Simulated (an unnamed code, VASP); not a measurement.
# BAs in two plane-wave programs, part 2 of 2

Aim: how closely do two programs agree when they are given the same cell, functional and k mesh?

VASP 6.6.1 and the unnamed code.

So far. Step 2 (VASP: band structure, r2SCAN0): Spin-orbit coupling is off here; it would split degenerate levels, and it lifts a valence top of As p states by about 0.1 eV.

## Step 4: Comparison

Known differences besides the PAW data sets themselves: exact exchange at q = 0 is treated differently, which shows on coarse meshes; VASP keeps PBE cores, the unnamed code makes them for the functional; the data sets hold 18 valence electrons in the unnamed code (default PAW (the set named soft_2) files) and 8 in VASP; the cutoff is 500 eV in the unnamed code and 420 eV in VASP; VASP takes a coarser grid for exact exchange (PRECFOCK = Fast). Total energies have different zeros and are not compared.

Both answers:

```csv
quantity,unnamed code,VASP,difference
gap over the path points (eV),2.615,2.642,-0.027
```

Levels at points of the path, from each program's valence-band top (eV; 3 filled, then empty):

| k (reciprocal lattice) | unnamed code | VASP |
| --- | --- | --- |
| 0.000 0.000 0.000 | 0.00 0.00 0.00 4.86 4.86 4.86 | 0.00 0.00 0.00 4.87 4.87 4.87 |
| 0.400 0.000 0.400 | -8.46 -4.42 -4.42 2.62 3.81 13.04 | -8.44 -4.40 -4.40 2.64 3.84 13.00 |
| 0.500 0.000 0.500 | -9.91 -4.68 -4.68 2.87 2.96 14.19 | -9.88 -4.66 -4.66 2.90 2.98 14.14 |
| 0.500 0.200 0.700 | -9.48 -6.08 -5.80 6.33 6.76 10.02 | -9.45 -6.05 -5.77 6.34 6.77 10.00 |
| 0.400 0.350 0.750 | -9.48 -6.73 -4.18 3.84 7.54 11.30 | -9.45 -6.70 -4.16 3.86 7.55 11.28 |
| 0.150 0.150 0.300 | -4.63 -3.23 -0.80 5.80 6.06 6.94 | -4.61 -3.21 -0.78 5.81 6.07 6.94 |
| 0.200 0.200 0.200 | -4.27 -0.99 -0.99 4.94 6.13 6.13 | -4.25 -0.98 -0.98 4.97 6.14 6.14 |
| 0.550 0.400 0.550 | -9.81 -4.07 -2.69 4.93 7.18 7.84 | -9.78 -4.04 -2.67 4.95 7.18 7.83 |
| 0.600 0.250 0.650 | -9.48 -6.73 -4.18 3.84 7.54 11.30 | -9.45 -6.70 -4.16 3.86 7.55 11.28 |
| 0.500 0.250 0.750 | -9.41 -6.22 -5.91 7.17 8.17 8.65 | -9.39 -6.19 -5.88 7.18 8.18 8.64 |

Among the levels compared (up to four filled and three empty ones at each point), filled levels agree within 36 meV and empty ones within 50 meV.

## Step 5: VASP: band structure, HSE03

Levels along a path test the potential and the projectors away from the mesh points.

File INCAR:

```
SYSTEM = BAs
PREC = Accurate
ENCUT = 420
EDIFF = 1E-06
NELM = 100
ISMEAR = 0
SIGMA = 0.02
LREAL = .FALSE.
ALGO = Normal
LHFCALC = .TRUE.
AEXX = 0.25
GGA = PE
HFSCREEN = 0.3
LASPH = .TRUE.
NBANDS = 10
PRECFOCK = Fast
LORBIT = 11
LWAVE = .FALSE.
LCHARG = .FALSE.
KPAR = 4
```

File POSCAR:

```
BAs
1.0
    0.0000000000      2.3885000000      2.3885000000
    2.3885000000      0.0000000000      2.3885000000
    2.3885000000      2.3885000000      0.0000000000
B As
1 1
Direct
    0.0000000000      0.0000000000      0.0000000000
    0.2500000000      0.2500000000      0.2500000000
```

File KPOINTS:

```
Automatic mesh
0
Gamma
5 5 5
0 0 0
```

File KPOINTS_OPT:

```
Line mode
6
Line-mode
Reciprocal
  0.00000000   0.00000000   0.00000000 GAMMA
  0.50000000   0.00000000   0.50000000 X

  0.50000000   0.00000000   0.50000000 X
  0.50000000   0.25000000   0.75000000 W

  0.50000000   0.25000000   0.75000000 W
  0.37500000   0.37500000   0.75000000 K

  0.37500000   0.37500000   0.75000000 K
  0.00000000   0.00000000   0.00000000 GAMMA

  0.00000000   0.00000000   0.00000000 GAMMA
  0.50000000   0.50000000   0.50000000 L

  0.50000000   0.50000000   0.50000000 L
  0.62500000   0.25000000   0.62500000 U

  0.62500000   0.25000000   0.62500000 U
  0.50000000   0.25000000   0.75000000 W

  0.50000000   0.25000000   0.75000000 W
  0.50000000   0.50000000   0.50000000 L

  0.50000000   0.50000000   0.50000000 L
  0.37500000   0.37500000   0.75000000 K

  0.62500000   0.25000000   0.62500000 U
  0.50000000   0.00000000   0.50000000 X
```

The projector-augmented-wave data sets are B and As (PBE family, release 64).

Command:

```console
$ mpirun -np 4 vasp_std
```

Numbers of over 12 decimals in the logs are rounded to 6 here.

Log:

```text
[banner, memory and clock lines left out]
running    4 mpi-ranks, on    1 nodes
[...]
LDA part: xc-table for (Slater+PW92), standard interpolation
 found WAVECAR, reading the header
 POSCAR, INCAR and KPOINTS ok, starting setup
[...]
reading WAVECAR
 the WAVECAR file was read successfully
 initial charge from wavefunction
 entering main loop
       N       E                     dE             d eps       ncg     rms          rms(c)
DAV:   1    -0.128614591341E+02   -0.12861E+02   -0.43884E-01   208   0.487E+00    0.246E+00
DAV:   2    -0.128625110029E+02   -0.10519E-02   -0.35720E-03   222   0.458E-01    0.158E+00
DAV:   3    -0.128618042483E+02    0.70675E-03   -0.66036E-04   220   0.161E-01    0.923E-01
DAV:   4    -0.128615894134E+02    0.21483E-03   -0.12374E-04   214   0.759E-02    0.529E-01
DAV:   5    -0.128615141014E+02    0.75312E-04   -0.28039E-05   226   0.357E-02    0.301E-01
DAV:   6    -0.128614893060E+02    0.24795E-04   -0.10678E-05   216   0.206E-02    0.170E-01
DAV:   7    -0.128614820572E+02    0.72489E-05   -0.31482E-06   226   0.119E-02    0.958E-02
DAV:   8    -0.128614801151E+02    0.19421E-05   -0.87917E-07   112   0.697E-03    0.544E-02
DAV:   9    -0.128614799604E+02    0.15469E-06   -0.34183E-07   112   0.443E-03
   1 F= -.12861480E+02 E0= -.12861480E+02  d E =-.108592E-22
 Start KPOINTS_OPT (optional k-point list driver)
k-point batch [1-10\60]
       N       E                     dE             ncg
DAV:   1     0.161613790327E+03   -0.21998E+04      200
DAV:   2    -0.645845593691E+02   -0.22620E+03      302
DAV:   3    -0.765769831976E+02   -0.11992E+02      254
DAV:   4    -0.766671773783E+02   -0.90194E-01      264
DAV:   5    -0.766679207828E+02   -0.74340E-03      274
DAV:   6    -0.766679224994E+02   -0.17166E-05      250
DAV:   7    -0.766679225056E+02   -0.61197E-08      242
[...]
k-point batch [51-60\60]
       N       E                     dE             ncg
DAV:   1     0.583203986600E+02   -0.31480E+04      200
DAV:   2    -0.139748444801E+03   -0.19807E+03      262
DAV:   3    -0.148492286142E+03   -0.87438E+01      252
DAV:   4    -0.148569245954E+03   -0.76960E-01      284
DAV:   5    -0.148569520258E+03   -0.27430E-03      260
DAV:   6    -0.148569520630E+03   -0.37251E-06      254
```

OUTCAR, selected parts (step 5):

```text
 POSITION                                       TOTAL-FORCE (eV/Angst)
 -----------------------------------------------------------------------------------
      0.00000      0.00000      0.00000         0.000000      0.000000      0.000000
      1.19425      1.19425      1.19425        -0.000000     -0.000000     -0.000000
 -----------------------------------------------------------------------------------
    total drift:                                0.000001      0.000001      0.000001

  FREE ENERGIE OF THE ION-ELECTRON SYSTEM (eV)
  ---------------------------------------------------
  free  energy   TOTEN  =       -12.8614799604 eV

  energy  without entropy=      -12.8614799604  energy(sigma->0) =      -12.86147996

[... 2 parts as in an earlier step ...]

[... 1 further part left out ...]
[key lines of the parts left out:]
E-fermi :   5.9426
```

## Step 6: unnamed code: band structure, HSE03

The same cell, functional, mesh and smearing now go to the unnamed code, which takes its cutoff from its data sets.

File input.yaml:

```yaml
crystal:
  lattice:
    - [0.0, 2.3885, 2.3885]
    - [2.3885, 0.0, 2.3885]
    - [2.3885, 2.3885, 0.0]
  atoms:
    - { symbol: B, position: [0.0, 0.0, 0.0] }
    - { symbol: As, position: [0.25, 0.25, 0.25] }
hamiltonian:
  xc: { exchange: pbe, correlation: pbe, exx: { coeff: 0.25, omega: 0.3 } }
  pseudopotentials: { kind: paw }
kpoints:
  mp_grid: { grid: [5, 5, 5] }
  band_path:
    path:
      - [0.0, 0.0, 0.0]
      - [0.4, 0.0, 0.4]
      - [0.5, 0.0, 0.5]
      - [0.5, 0.2, 0.7]
      - [0.4, 0.35, 0.75]
      - [0.15, 0.15, 0.3]
      - [0.2, 0.2, 0.2]
      - [0.55, 0.4, 0.55]
      - [0.6, 0.25, 0.65]
      - [0.5, 0.25, 0.75]
      - [0.5, 0.5, 0.5]
      - [0.375, 0.375, 0.75]
      - [0.5, 0.0, 0.5]
    npoints: 1
scf:
  occupations: { method: gaussian, width: 0.02 }
  n_extra_bands: 7
output:
  forces: true
  stress: true
  eigenvalues: true
```

Command:

```console
$ dft run input.yaml --threads 4 --pin off --max-ram 9216MiB --backend cpu --events-out ev --progress --plain --runs-dir out
```

Log:

```text
[...]
Crystal: 2 atoms, lattice volume = 27.252 Å³
Basis set: ecut = 420 eV, 531 PW (Γ), exchange–correlation on 48×48×48 points (8 copies of the dense FFT grid, shifted against one another)
Bands: 16, of which v1, the nominal top of the filled ones, is band 9 counted from 1 (8 counted from 0)
Symmetry: 24 space group operations
[...]
k-points: 10 of 125 (time reversal used)
[...]
--- Band table (eV; the first three rows and the last of 10) ---
  k-point 0: bands = [... 5 lower, -5.9900, 10.8367, 10.8367, 10.8367, 14.7797, 14.7797, 14.7797, 16.5055, ... 3 higher]
  k-point 1: bands = [... 5 lower, -5.2746, 6.8053, 9.9089, 9.9089, 14.7618, 15.9659, 15.9659, 19.0403, ... 3 higher]
  k-point 2: bands = [... 5 lower, -3.4026, 2.2075, 8.9945, 8.9945, 14.2838, 16.3981, 16.3981, 20.6653, ... 3 higher]
  k-point 9: bands = [... 5 lower, -1.8543, 2.4718, 4.9509, 6.3677, 15.9731, 16.9117, 17.7961, 21.6750, ... 3 higher]
[key lines of the parts left out:]
Free energy (F): -5013.400012 eV
Fermi energy:    11.669998 eV
P = ⅓ Tr σ = 0.0185 GPa (0.185 kbar)
```

Elapsed: 13 s, on 4 threads of Arm Neoverse V2, shared host; peak memory 0.61 GiB; 43 s of CPU time.

## Step 7: Comparison

The two programs side by side:

```csv
quantity,unnamed code,VASP,difference
gap over the path points (eV),1.667,1.674,-0.007
```

Levels at points of the path, from each program's valence-band top (eV; 3 filled, then empty):

| k (reciprocal lattice) | unnamed code | VASP |
| --- | --- | --- |
| 0.000 0.000 0.000 | 0.00 0.00 0.00 3.94 3.94 3.94 | 0.00 0.00 0.00 3.94 3.94 3.94 |
| 0.400 0.000 0.400 | -8.00 -4.17 -4.17 1.67 2.81 11.66 | -8.00 -4.16 -4.16 1.67 2.81 11.61 |
| 0.500 0.000 0.500 | -9.38 -4.42 -4.42 1.90 1.98 12.75 | -9.37 -4.41 -4.41 1.91 1.98 12.69 |
| 0.500 0.200 0.700 | -8.95 -5.76 -5.49 5.21 5.64 8.80 | -8.94 -5.75 -5.48 5.20 5.64 8.77 |
| 0.400 0.350 0.750 | -8.96 -6.38 -3.94 2.84 6.37 10.01 | -8.95 -6.37 -3.93 2.85 6.36 9.98 |
| 0.150 0.150 0.300 | -4.36 -3.06 -0.76 4.75 5.08 5.87 | -4.35 -3.05 -0.76 4.74 5.07 5.86 |
| 0.200 0.200 0.200 | -4.03 -0.93 -0.93 3.92 5.13 5.13 | -4.03 -0.93 -0.93 3.93 5.12 5.12 |
| 0.550 0.400 0.550 | -9.31 -3.85 -2.53 3.90 6.06 6.74 | -9.30 -3.84 -2.52 3.90 6.05 6.72 |
| 0.600 0.250 0.650 | -8.96 -6.38 -3.94 2.84 6.37 10.01 | -8.95 -6.37 -3.93 2.85 6.36 9.98 |
| 0.500 0.250 0.750 | -8.89 -5.90 -5.59 5.98 6.94 7.50 | -8.88 -5.89 -5.58 5.97 6.94 7.48 |

Among the levels compared (up to four filled and three empty ones at each point), filled levels agree within 13 meV and empty ones within 56 meV.

## Step 8: What came out

```
difference in gap over the path points (band structure, r2SCAN0) : -0.027 eV
difference in gap over the path points (band structure, HSE03)   : -0.0075 eV
```

What this shows: The difference in gap over the path points is -0.027 eV (band structure, r2SCAN0), within the 0.08 eV picked in this series as the mark of a large difference. How closely two codes agree says nothing of how well the functional describes the real material.

[Lines on the potential files, build, host, timing and source positions are cut from VASP's logs without a mark.]

[Logs are printed without paths, hosts, clocks, repeated set-up lines and the standing remarks that a program may print on its own settings, such as how far it seeks lower states.]

[Hosts, paths, dates, database ids (printed as entryN), source tags and the programs' standing remarks are cut or masked in the printed files.]
